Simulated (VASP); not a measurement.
# Cu3Pd (Pm-3m) in VASP: further runs, part 2 of 3

VASP 6.6.1. The steps go on from the part before.

## (3) Single point, r2SCAN

This run uses another cell than the first one, of 11.92 Å³/atom.

POSCAR reads:

```
Cu3Pd
1.0
    3.6260963200      0.0000000000      0.0000000000
    0.0000000000      3.6260963200      0.0000000000
    0.0000000000      0.0000000000      3.6260963200
Cu Pd
3 1
Direct
    0.0000000000      0.5000000000      0.5000000000
    0.5000000000      0.0000000000      0.5000000000
    0.5000000000      0.5000000000      0.0000000000
    0.0000000000      0.0000000000      0.0000000000
```

INCAR.step1 reads:

```
  PREC = Accurate
  ENCUT = 520
  ISMEAR = -1
  SIGMA = 0.1
  LREAL = False
  LASPH = True
  NELM = 60
  NBANDS = 30
  GGA = PE
  ALGO = Normal
  EDIFF = 1E-4
  LWAVE = True
  LCHARG = False
```

INCAR.step2 reads:

```
  PREC = Accurate
  ENCUT = 520
  EDIFF = 1E-6
  ISMEAR = -1
  SIGMA = 0.1
  LREAL = False
  LASPH = True
  NELM = 60
  ALGO = Normal
  ISIF = 2
  LWAVE = False
  LCHARG = True
  METAGGA = R2SCAN
  LMIXTAU = True
  LELF = True
  LVHAR = True
  NBANDS = 30
  ISTART = 1
```

KPOINTS reads:

```
regular mesh
0
Gamma
  9 9 9
```

Potentials or basis: VASP PAW PBE potentials, release 64 (Cu, Pd).

On the command line:

```
cat potpaw_PBE.64/Cu/POTCAR potpaw_PBE.64/Pd/POTCAR > POTCAR
cp INCAR.step1 INCAR
mpirun -np 1 vasp_std > vasp.out
cp INCAR.step2 INCAR
mpirun -np 1 vasp_std > vasp.out
```

OUTCAR:

```text
PREC = Accurate
   ENCUT = 520
   EDIFF = 1E-6
   ISMEAR = -1
   LREAL = False
   LASPH = True
   NELM = 60
   ISIF = 2
   METAGGA = R2SCAN
   ISTART = 1

 ion  position               nearest neighbor table
   1  0.000  0.500  0.500-   2 2.56   3 2.56   4 2.56   3 2.56   4 2.56   2 2.56   4 2.56   4 2.56
                             2 2.56   3 2.56   3 2.56   2 2.56
   2  0.500  0.000  0.500-   1 2.56   3 2.56   4 2.56   3 2.56   4 2.56   1 2.56   3 2.56   3 2.56
                             1 2.56   4 2.56   4 2.56   1 2.56
   3  0.500  0.500  0.000-   1 2.56   2 2.56   4 2.56   1 2.56   2 2.56   2 2.56   4 2.56   2 2.56
                             1 2.56   4 2.56   1 2.56   4 2.56
   4  0.000  0.000  0.000-   1 2.56   2 2.56   3 2.56   1 2.56   2 2.56   1 2.56   3 2.56   1 2.56
                             2 2.56   3 2.56   2 2.56   3 2.56

  LATTYP: Found a simple cubic cell.
 ALAT       =     3.6260963200

  Lattice vectors:

 A1 = (   3.6260963200,   0.0000000000,   0.0000000000)
 A2 = (   0.0000000000,   3.6260963200,   0.0000000000)
 A3 = (   0.0000000000,   0.0000000000,   3.6260963200)

Analysis of symmetry for initial positions (statically):
=====================================================================
 Subroutine PRICEL returns:
 Original cell was already a primitive cell.

 Routine SETGRP: Setting up the symmetry group for a
 simple cubic supercell.

 Subroutine GETGRP returns: Found 48 space group operations
 (whereof 48 operations were pure point group operations)
 out of a pool of 48 trial point group operations.

The static configuration has the point symmetry O_h .

Analysis of symmetry for dynamics (positions and initial velocities):
=====================================================================
 Subroutine PRICEL returns:
 Original cell was already a primitive cell.

 Routine SETGRP: Setting up the symmetry group for a
 simple cubic supercell.

 Subroutine GETGRP returns: Found 48 space group operations
 (whereof 48 operations were pure point group operations)
 out of a pool of 48 trial point group operations.

The dynamic configuration has the point symmetry O_h .

 Subroutine INISYM returns: Found 48 space group operations
 (whereof 48 operations are pure point group operations),
 and found     1 'primitive' translations

----------------------------------------------------------------------------------------

                                     Primitive cell

  volume of cell :      47.6780

  direct lattice vectors                    reciprocal lattice vectors
     3.626096320  0.000000000  0.000000000     0.275778664  0.000000000  0.000000000
     0.000000000  3.626096320  0.000000000     0.000000000  0.275778664  0.000000000
     0.000000000  0.000000000  3.626096320     0.000000000  0.000000000  0.275778664

  length of vectors
     3.626096320  3.626096320  3.626096320     0.275778664  0.275778664  0.275778664

  position of ions in fractional coordinates (direct lattice)
     0.000000000  0.500000000  0.500000000
     0.500000000  0.000000000  0.500000000
     0.500000000  0.500000000  0.000000000
     0.000000000  0.000000000  0.000000000

  ion indices of the primitive-cell ions
   primitive index   ion index
                 1           1
                 2           2
                 3           3
                 4           4

[... 29 lines left out ...]
  0.111111  0.000000  0.000000      6.000000
  0.222222  0.000000  0.000000      6.000000
  0.333333  0.000000  0.000000      6.000000
  0.444444  0.000000  0.000000      6.000000
  0.111111  0.111111  0.000000     12.000000
[... 16 lines left out ...]
  0.333333  0.333333  0.111111     24.000000
  0.444444  0.333333  0.111111     48.000000
 [... further k-points ...]
   k-points           NKPTS =     35   k-points in BZ     NKDIM =     35   number of bands    NBANDS=     30
   number of dos      NEDOS =    301   number of ions     NIONS =      4
   total plane-waves  NPLWV =  21952
   dimension x,y,z NGX =    28 NGY =   28 NGZ =   28
   dimension x,y,z NGXF=    56 NGYF=   56 NGZF=   56
   ions per type =               3   1
   NGX,Y,Z   is equivalent  to a cutoff of  12.84, 12.84, 12.84 a.u.
   NGXF,Y,Z  is equivalent  to a cutoff of  25.67, 25.67, 25.67 a.u.
 SYSTEM =  unknown system
   PREC   = accura    normal or accurate (medium, high low for compatibility)
   ISTART =      1    job   : 0-new  1-cont  2-samecut
   ICHARG =      0    charge: 1-file 2-atom 10-const
   ISPIN  =      1    spin polarized calculation?
   LNONCOLLINEAR =      F non collinear calculations
   LSORBIT =      F    spin-orbit coupling
   LASPH  =      T    aspherical Exc in radial PAW
   ENCUT  =  520.0 eV  38.22 Ry    6.18 a.u.   6.74  6.74  6.74*2*pi/ulx,y,z
   NELM   =     60;   NELMIN=  2; NELMDL=  0     # of ELM steps
   EDIFF  = 0.1E-05   stopping-criterion for ELM
   LREAL  =      F    real-space projection
   EDIFFG = 0.1E-04   stopping-criterion for IOM
   NSW    =      0    number of steps for IOM
   IBRION =     -1    ionic relax: 0-MD 1-quasi-New 2-CG
   NFREE  =      0    steps in history (QN), initial steepest desc. (CG)
   ISIF   =      2    stress and relaxation
   ISYM   =      2    0-nonsym 1-usesym 2-fastsym
   POTIM  = 0.5000    time-step for ionic-motion
   TEBEG  =    0.0;   TEEND  =   0.0 temperature during run
   PSTRESS=    0.0 pullay stress
   NELECT =      43.0000    total number of electrons
   NUPDOWN=      -1.0000    fix difference up-down
   EMIN   =  10.00;   EMAX   =-10.00  energy-range for DOS
   EFERMI =   0.00;   METHOD = LEGACY
   ISMEAR =    -1;   SIGMA  =   0.10  broadening in eV -4-tet -1-fermi 0-gaus
   EFERMI_NEDOS =   21; number of points for ismear=-14 and -15
   IALGO  =     38    algorithm
   IMIX   =      4    mixing-type and parameters
     AMIX     =   0.40;   BMIX     =  1.00
     AMIX_MAG =   1.60;   BMIX_MAG =  1.00
  volume/ion in A,a.u.               =      11.92        80.44
  Fermi-wavevector in a.u.,A,eV,Ry     =   1.581703  2.988986 34.038850  2.501785
  Thomas-Fermi vector in A             =   2.681738
   LORBIT       =      0    0 simple, 1 ext, 2 COOP (PROOUT), +10 PAW based schemes
   METAGGA = R2SCAN    functional components
   LHFCALC =     F    Hartree Fock is set to
   AEXX    =    0.0000 exact exchange contribution
   IVDW    =     0    specifies the selected vdW correction
   LEPSILON=     F    determine dielectric tensor
   LRPA    =     F    only Hartree local field effects (RPA)
 non-spin polarized calculation
  energy-cutoff  :      520.00
  volume of cell :       47.68
 maximum number of plane-waves:      1310
 NGX is ok and might be reduce to    28
   NGX = 13   NGY = 13   NGZ = 13

 number of electron      42.9999965 magnetization

 Free energy of the ion-electron system (eV)
  ---------------------------------------------------
  ext. energy  EPLUGINS =         0.00000000
  ---------------------------------------------------
  free energy    TOTEN  =       -55.81276762 eV

  energy without entropy =      -55.76881018  energy(sigma->0) =      -55.79078890

 E-fermi :   8.6573     XC(G=0): -14.1885

 val. band max:        8.6185974436   @ k =   0.2222   0.0000   0.0000
 cond. band min:       8.6656899277   @ k =   0.4444   0.3333   0.3333
 fundamental gap:      0.0470924841
 Fermi energy:         8.6572853626

 k-point     1 :       0.0000    0.0000    0.0000
  band No.  band energies     occupation
      1      -0.6071      2.00000
      2       2.9416      2.00000
      3       2.9416      2.00000
      4       3.7563      2.00000
      5       3.7563      2.00000
      6       3.7563      2.00000
[... 781 lines left out ...]
     29      21.7258      0.00000
     30      22.5072      0.00000

 [... further k-points ...]

------------------------ aborting loop because EDIFF is reached ----------------------------------------

  FORCE on cell =-STRESS in cart. coord.  units (eV):
  Direction    XX          YY          ZZ          XY          YZ          ZX
  --------------------------------------------------------------------------------------
  -------------------------------------------------------------------------------------
  Total        2.4170734      2.4170734      2.4170734      0.0000000      0.0000000     -0.0000000
  in kB       81.2236325     81.2236325     81.2236325      0.0000000      0.0000000     -0.0000000
  external PRESSURE =      81.2236325 kB  Pullay stress =       0.0000000 kB

 VOLUME and BASIS-vectors are now :
 -----------------------------------------------------------------------------
  energy-cutoff  :      520.00
  volume of cell :       47.68
      direct lattice vectors                 reciprocal lattice vectors
     3.626096320  0.000000000  0.000000000     0.275778664  0.000000000  0.000000000
     0.000000000  3.626096320  0.000000000     0.000000000  0.275778664  0.000000000
     0.000000000  0.000000000  3.626096320     0.000000000  0.000000000  0.275778664

 POSITION                                       TOTAL-FORCE (eV/Angst)
 -----------------------------------------------------------------------------------
      0.00000      1.81305      1.81305         0.000000      0.000000      0.000000
      1.81305      0.00000      1.81305         0.000000      0.000000      0.000000
      1.81305      1.81305      0.00000         0.000000      0.000000      0.000000
      0.00000      0.00000      0.00000         0.000000      0.000000      0.000000
 -----------------------------------------------------------------------------------
    total drift:                                0.000000      0.000000      0.000000

  FREE ENERGIE OF THE ION-ELECTRON SYSTEM (eV)
  ---------------------------------------------------
  free  energy   TOTEN  =       -55.8127676180 eV

  energy  without entropy=      -55.7688101794  energy(sigma->0) =      -55.79078890
```

Wall time 3.6 min (1 thread of Intel Xeon Platinum 8375C at 2.90GHz (Ice Lake), shared host); peak memory 0.19 GiB.

Results:

- Free energy: -55.8128 eV
- Pressure: 8.1 GPa
- Band gap on the k mesh: zero (an odd number of electrons rules out a gap without spin polarisation)

Caveat: the cell stands under pressure; the PAW data sets were made with another functional, which shifts forces and pressure a little.

## (4) Single point, r2SCAN

This run uses another cell than the first one, of 12.17 Å³/atom.

POSCAR reads:

```
Cu3Pd
1.0
    3.6511046700      0.0000000000      0.0000000000
    0.0000000000      3.6511046700      0.0000000000
    0.0000000000      0.0000000000      3.6511046700
Cu Pd
3 1
Direct
    0.0000000000      0.5000000000      0.5000000000
    0.5000000000      0.0000000000      0.5000000000
    0.5000000000      0.5000000000      0.0000000000
    0.0000000000      0.0000000000      0.0000000000
```

INCAR.step1 reads:

```
PREC = Accurate
ENCUT = 520
ISMEAR = -1
SIGMA = 0.1
LREAL = False
LASPH = True
NELM = 60
NBANDS = 30
GGA = PE
ALGO = Normal
EDIFF = 1E-4
LWAVE = True
LCHARG = False
```

INCAR.step2 reads:

```
PREC = Accurate
ENCUT = 520
EDIFF = 1E-6
ISMEAR = -1
SIGMA = 0.1
LREAL = False
LASPH = True
NELM = 60
ALGO = Normal
ISIF = 2
LWAVE = False
LCHARG = False
METAGGA = R2SCAN
LMIXTAU = True
NBANDS = 30
ISTART = 1
```

KPOINTS reads:

```
Automatic mesh
0
Gamma
  9 9 9
```

On the command line:

```
cat potpaw_PBE.64/Cu/POTCAR potpaw_PBE.64/Pd/POTCAR > POTCAR
cp INCAR.step1 INCAR
mpirun -np 1 vasp_std > vasp.out
cp INCAR.step2 INCAR
mpirun -np 1 vasp_std > vasp.out
```

It took 4 min on 1 thread of Intel Xeon Platinum 8375C at 2.90GHz (Ice Lake), shared host; peak memory 0.18 GiB.

Results (log left out):

| Quantity | Value |
| --- | --- |
| Free energy | -55.8512 eV |
| Pressure | 4.1 GPa |
| Band gap on the k mesh | zero (an odd number of electrons rules out a gap without spin polarisation) |

Levels at points of the mesh, in eV from the Fermi level:
```csv
k point,band 17,band 18,band 19,band 20,band 21,band 22,band 23,band 24,band 25,band 26
"(0.00, 0.00, 0.00)",-0.97,-0.97,-0.49,-0.49,-0.49,2.22,2.22,2.22,8.81,9.02
```

Caveat: the cell stands under pressure; the PAW data sets were made with another functional, which shifts forces and pressure a little.

(Continued in part 3 of 3.)

The gap in the log of VASP goes by the Fermi energy; the results here count the filled bands.